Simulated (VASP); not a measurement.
# Residence time, coverage and desorption peak of HCl on TiS₂(001)

Films of TiS₂ can be grown from TiCl₄ and H₂S, and HCl is the by-product. If it lingers on the surface it blocks sites and lengthens every purge. Three quantities describe the risk: the time a molecule stays, the coverage that a given pressure holds, and the temperature at which a heated surface gives the gas off. The first attempt at the last of these contains an error, which is found and corrected below.

| quantity | symbol | value | unit | origin |
| --- | --- | --- | --- | --- |
| total energy of slab with molecule, relaxed | $E_{s+m}$ | −88.439 | eV | computed [1] |
| total energy of the clean slab | $E_s$ | −82.089 | eV | computed [1] |
| total energy of the free molecule | $E_m$ | −6.106 | eV | computed [1] |
| area of the cell, taken as the area of a site | $A$ | 40.33 | Å² | from the cell |
| mass of the molecule | $M$ | 36.46 | u | tabulated atomic masses |
| attempt rate | $\nu$ | 1.00×10¹⁵ | 1/s | chosen condition |
| substrate and gas temperature | $T$ | 350 | K | chosen condition |
| partial pressure | $p$ | 100 | Pa | chosen condition |
| heating rate | $\beta$ | 2 | K/s | chosen condition |

[1] Computed: VASP 6.6.1, plane waves and PAW, slab, revPBE with D3(BJ).

Constants: $k_B$ = 8.6173×10⁻⁵ eV/K; $k_B$ = 1.3806×10⁻²³ J/K; $u$ = 1.6605×10⁻²⁷ kg.

The energies are computed, not measured. The slab is a single S–Ti–S layer whose lower sulfur atoms were held fixed, so "relaxed" refers only to the titanium, the upper sulfur and the molecule. Starting structures of one or more of the runs came from the Crystallography Open Database. The attempt rate is a choice.

## Binding and residence time

The binding energy is the energy of the separate parts less that of the slab with its molecule:

$$E_b=E_s+E_m-E_{s+m}=-82.089-6.106+88.439=0.244\ \text{eV}$$

If adsorption has no barrier, a molecule must gain just this energy to leave. First-order desorption, in which molecules leave independently, then has the rate $\nu\exp(-E_b/k_BT)$ per molecule. Its inverse is the residence time:

$$\tau=\frac{1}{\nu}\exp\!\left(\frac{E_b}{k_BT}\right)=\frac{1}{1.00\times10^{15}}\exp\!\left(\frac{0.244}{8.6173\times10^{-5}\times350}\right)=3.26\times10^{-12}\ \text{s}$$

## Coverage at 100 Pa

Kinetic theory gives the flux of an ideal gas onto a surface. With the mass in kilograms and $1\ \text{m}^{-2}=10^{-20}\ \text{Å}^{-2}$,

$$\Phi=\frac{p}{\sqrt{2\pi M k_BT}}=\frac{100\times10^{-20}}{\sqrt{2\pi\times36.46\times1.6605\times10^{-27}\times1.3806\times10^{-23}\times350}}=23300\ \text{Å}^{-2}\,\text{s}^{-1}$$

Let every molecule that hits an empty site stick, and let each site, of area $A$, hold one molecule. In the steady state arrivals balance departures, $\Phi A(1-\theta)=\theta/\tau$, which is Langmuir's isotherm:

$$x=\frac{\theta}{1-\theta}=\Phi A\tau=23300\times40.33\times3.26\times10^{-12}=3.06\times10^{-6}$$

$$\theta=\frac{x}{1+x}=3.06\times10^{-6}$$

About three sites in a million are occupied.

## The peak of the ramp

On a linear ramp $dT/dt=\beta$, with the gas pumped away so that none returns, the coverage obeys

$$\frac{d\theta}{dT}=-\frac{\nu}{\beta}\,\theta\exp\!\left(-\frac{E_b}{k_BT}\right)$$

Setting the temperature derivative of the desorption rate to zero gives

$$\frac{E_b}{k_BT_p^2}=\frac{\nu}{\beta}\exp\!\left(-\frac{E_b}{k_BT_p}\right)$$

or, after taking logarithms,

$$\frac{E_b}{k_BT_p}=\ln\frac{\nu T_p}{\beta}-\ln\frac{E_b}{k_BT_p}$$

Redhead's form replaces the last logarithm by 3.64. The peak temperature still stands on both sides, so it is found by iteration. Such peaks usually have $E_b/k_BT_p$ near 30, which supplies the first guess:

$$T_0=\frac{0.244}{30\times8.6173\times10^{-5}}=94.4\ \text{K}$$

The first pass gives

$$T_1=\frac{0.244}{8.6173\times10^{-5}\left[\ln(1.00\times10^{15}\times94.4/2)-3.64\right]}=81.5\ \text{K}$$

and the second

$$T_p=\frac{0.244}{8.6173\times10^{-5}\left[\log(1.00\times10^{15}\times81.5/2)-3.64\right]}=218\ \text{K}$$

## A ratio that does not fit

At 218 K the ratio $E_b/k_BT_p$ is only about 13, far from 30. The iteration also looks wrong: the temperature enters the right-hand side only through a logarithm, so a second pass should hardly move the result.

The fault is the logarithm. The second pass was worked with the decadic one, the "log" key of a calculator, which gives about 17 where the natural logarithm gives 38.25. The law came from undoing an exponential to base $e$, so only the natural logarithm belongs in it. The bracket is then 34.61, and

$$T_p=\frac{0.244}{8.6173\times10^{-5}\times34.61}=81.8\ \text{K}$$

This lies close to the first pass, as it should. The logarithm that Redhead's constant replaces is

$$\ln\frac{E_b}{k_BT_p}=\ln\frac{0.244}{8.6173\times10^{-5}\times81.8}=3.54$$

| step | symbol | value | unit |
| --- | --- | --- | --- |
| binding energy | $E_b$ | 0.244 | eV |
| residence time | $\tau$ | 3.26×10⁻¹² | s |
| flux of molecules | $\Phi$ | 23300 | Å⁻² s⁻¹ |
| flux × area × residence time | $x$ | 3.06×10⁻⁶ | – |
| coverage | $\theta$ | 3.06×10⁻⁶ | – |
| first guess of the peak temperature | $T_0$ | 94.4 | K |
| Redhead's form, first pass | $T_1$ | 81.5 | K |
| second pass | $T_p$ | 81.8 | K |
| the logarithm that the constant replaces | $\ln(E/k_BT_p)$ | 3.54 | – |

## Closed form against integration

The reference is a numerical integration of the same rate law with the same energy, attempt rate and ramp. It can be repeated by starting with a filled layer at a temperature where desorption is negligible, raising the temperature in small steps, and noting where the rate is greatest.

| quantity | estimate | reference | unit | estimate less reference |
| --- | --- | --- | --- | --- |
| peak temperature | 81.8 | 81.6 (a) | K | +0.20 (+0.2 %) |

(a) Numerical integration of the first-order rate law with the same energy, rate and ramp.

The closed form lies 0.20 K high. Its constant exceeds the true logarithm by 0.10, which makes the bracket about 0.3 % too small and the temperature too high by as much. That accounts for the miss in sign and size. The comparison tests the closed form alone; the binding energy and the attempt rate are common to both sides.

## How far the inputs can be trusted

A weak binding is what this surface should give. TiS₂ is layered, and its basal plane ends in sulfur with no broken bonds. The nearest Cl–S distance of 3.51 Å is typical of physisorption, where dispersion supplies most of the attraction. For such a binding an error of roughly 0.05 eV is plausible from the density functional and its dispersion term alone. It would change the residence time at 350 K by a factor of about 5 and the peak by about 20 %. Zero-point energy, left out here, would probably lower the binding a little; a better site or orientation than the single one tried would raise it.

The slab itself is a further source of doubt, not counted in those 0.05 eV. With one layer only, any pull from deeper layers is missing, and the fixed lower sulfur could not respond to the molecule. Thicker slabs, a wholly free layer, denser k meshes and higher plane-wave cutoffs were left out, so the size of this error is not known. There is also a sign of trouble: in the calculation the clean slab is metallic, but with the molecule it has a gap of roughly 0.3 eV, a large change for so weakly held a molecule to cause alone. The relaxed clean slab has no inversion centre, but it kept its threefold axes and mirror planes, which rule out many distortions. The molecule broke these symmetries too and left the titanium and the upper sulfur free to distort. Part of the computed binding energy may therefore belong to a distortion of the layer, in which case the molecule is held even more weakly. The test would be to relax the clean slab from a distorted start; it was left out.

The attempt rate matters as much. A high value suits molecules that lose much entropy on adsorption. HCl is small and may keep much of its freedom on so smooth a surface, so $10^{13}\ \text{s}^{-1}$ is also conceivable. That would lengthen the stay a hundredfold and raise the peak by roughly 14 %.

## Use in a process and in an experiment

At 350 K a molecule stays for a few picoseconds, and 100 Pa leaves the perfect surface practically bare. A purge should therefore be timed by the clearing of gas from the chamber, not by desorption from the terraces. This use bears a large error: by the exponential law, even one per cent coverage would need about twice the computed binding energy, and a stay of one second about 1 eV. HCl that does persist points to defects or other reactive sites, which this model does not contain.

A desorption experiment is less forgiving. The computed peak lies only a few kelvin above the boiling point of liquid nitrogen, so the sample should be dosed on a helium-cooled holder and the ramp begun well below the peak. For choosing that range an error of 20 K is tolerable, but the error from the slab model has no known bound. The first ramp should therefore start as cold as the holder allows and run well past the computed peak. For drawing a binding energy from a measured peak, the closed form is accurate enough, but each decade of doubt in $\nu$ costs about 7 % of the energy.

Measured cost of this study's runs, whether or not they are used above (VASP, revPBE+D3(BJ), cutoff 300 eV), on shared hosts:

| run | formula | atoms | k-mesh | hardware | wall time |
| --- | --- | --- | --- | --- | --- |
| relaxation of atoms | TiS2 | 12 | 3×3×1 | 4 MPI ranks of Intel Xeon Platinum 8259CL at 2.50GHz (Skylake/Cascade Lake) | 26 s |
| relaxation of atoms | TiS2 | 12 | 3×3×1 | 4 MPI ranks of Intel Xeon 6975P-C (Granite Rapids) | 36 s |
| SCF and DOS | TiS2 | 12 | 3×3×1 | 4 MPI ranks of Intel Xeon Platinum 8259CL at 2.50GHz (Skylake/Cascade Lake) | 17 s |
| SCF and DOS | TiS2 | 12 | 3×3×1 | 4 MPI ranks of Intel Xeon 6975P-C (Granite Rapids) | 21 s |
| relaxation of atoms | HCl | 2 | 1×1×1 | 4 MPI ranks of Intel Xeon 6975P-C (Granite Rapids) | 9.2 s |
| relaxation of atoms | HCl | 2 | 1×1×1 | 4 MPI ranks of Intel Xeon Platinum 8259CL at 2.50GHz (Skylake/Cascade Lake) | 8.2 s |
| relaxation of atoms | Ti4HS8Cl | 14 | 3×3×1 | 4 MPI ranks of Intel Xeon 6975P-C (Granite Rapids) | 6.6 min |
| relaxation of atoms | Ti4HS8Cl | 14 | 3×3×1 | 4 MPI ranks of Intel Xeon Platinum 8259CL at 2.50GHz (Skylake/Cascade Lake) | 6.5 min |
| SCF and DOS | Ti4HS8Cl | 14 | 3×3×1 | 4 MPI ranks of Intel Xeon Platinum 8259CL at 2.50GHz (Skylake/Cascade Lake) | 28 s |
| SCF and DOS | Ti4HS8Cl | 14 | 3×3×1 | 4 MPI ranks of Intel Xeon 6975P-C (Granite Rapids) | 27 s |
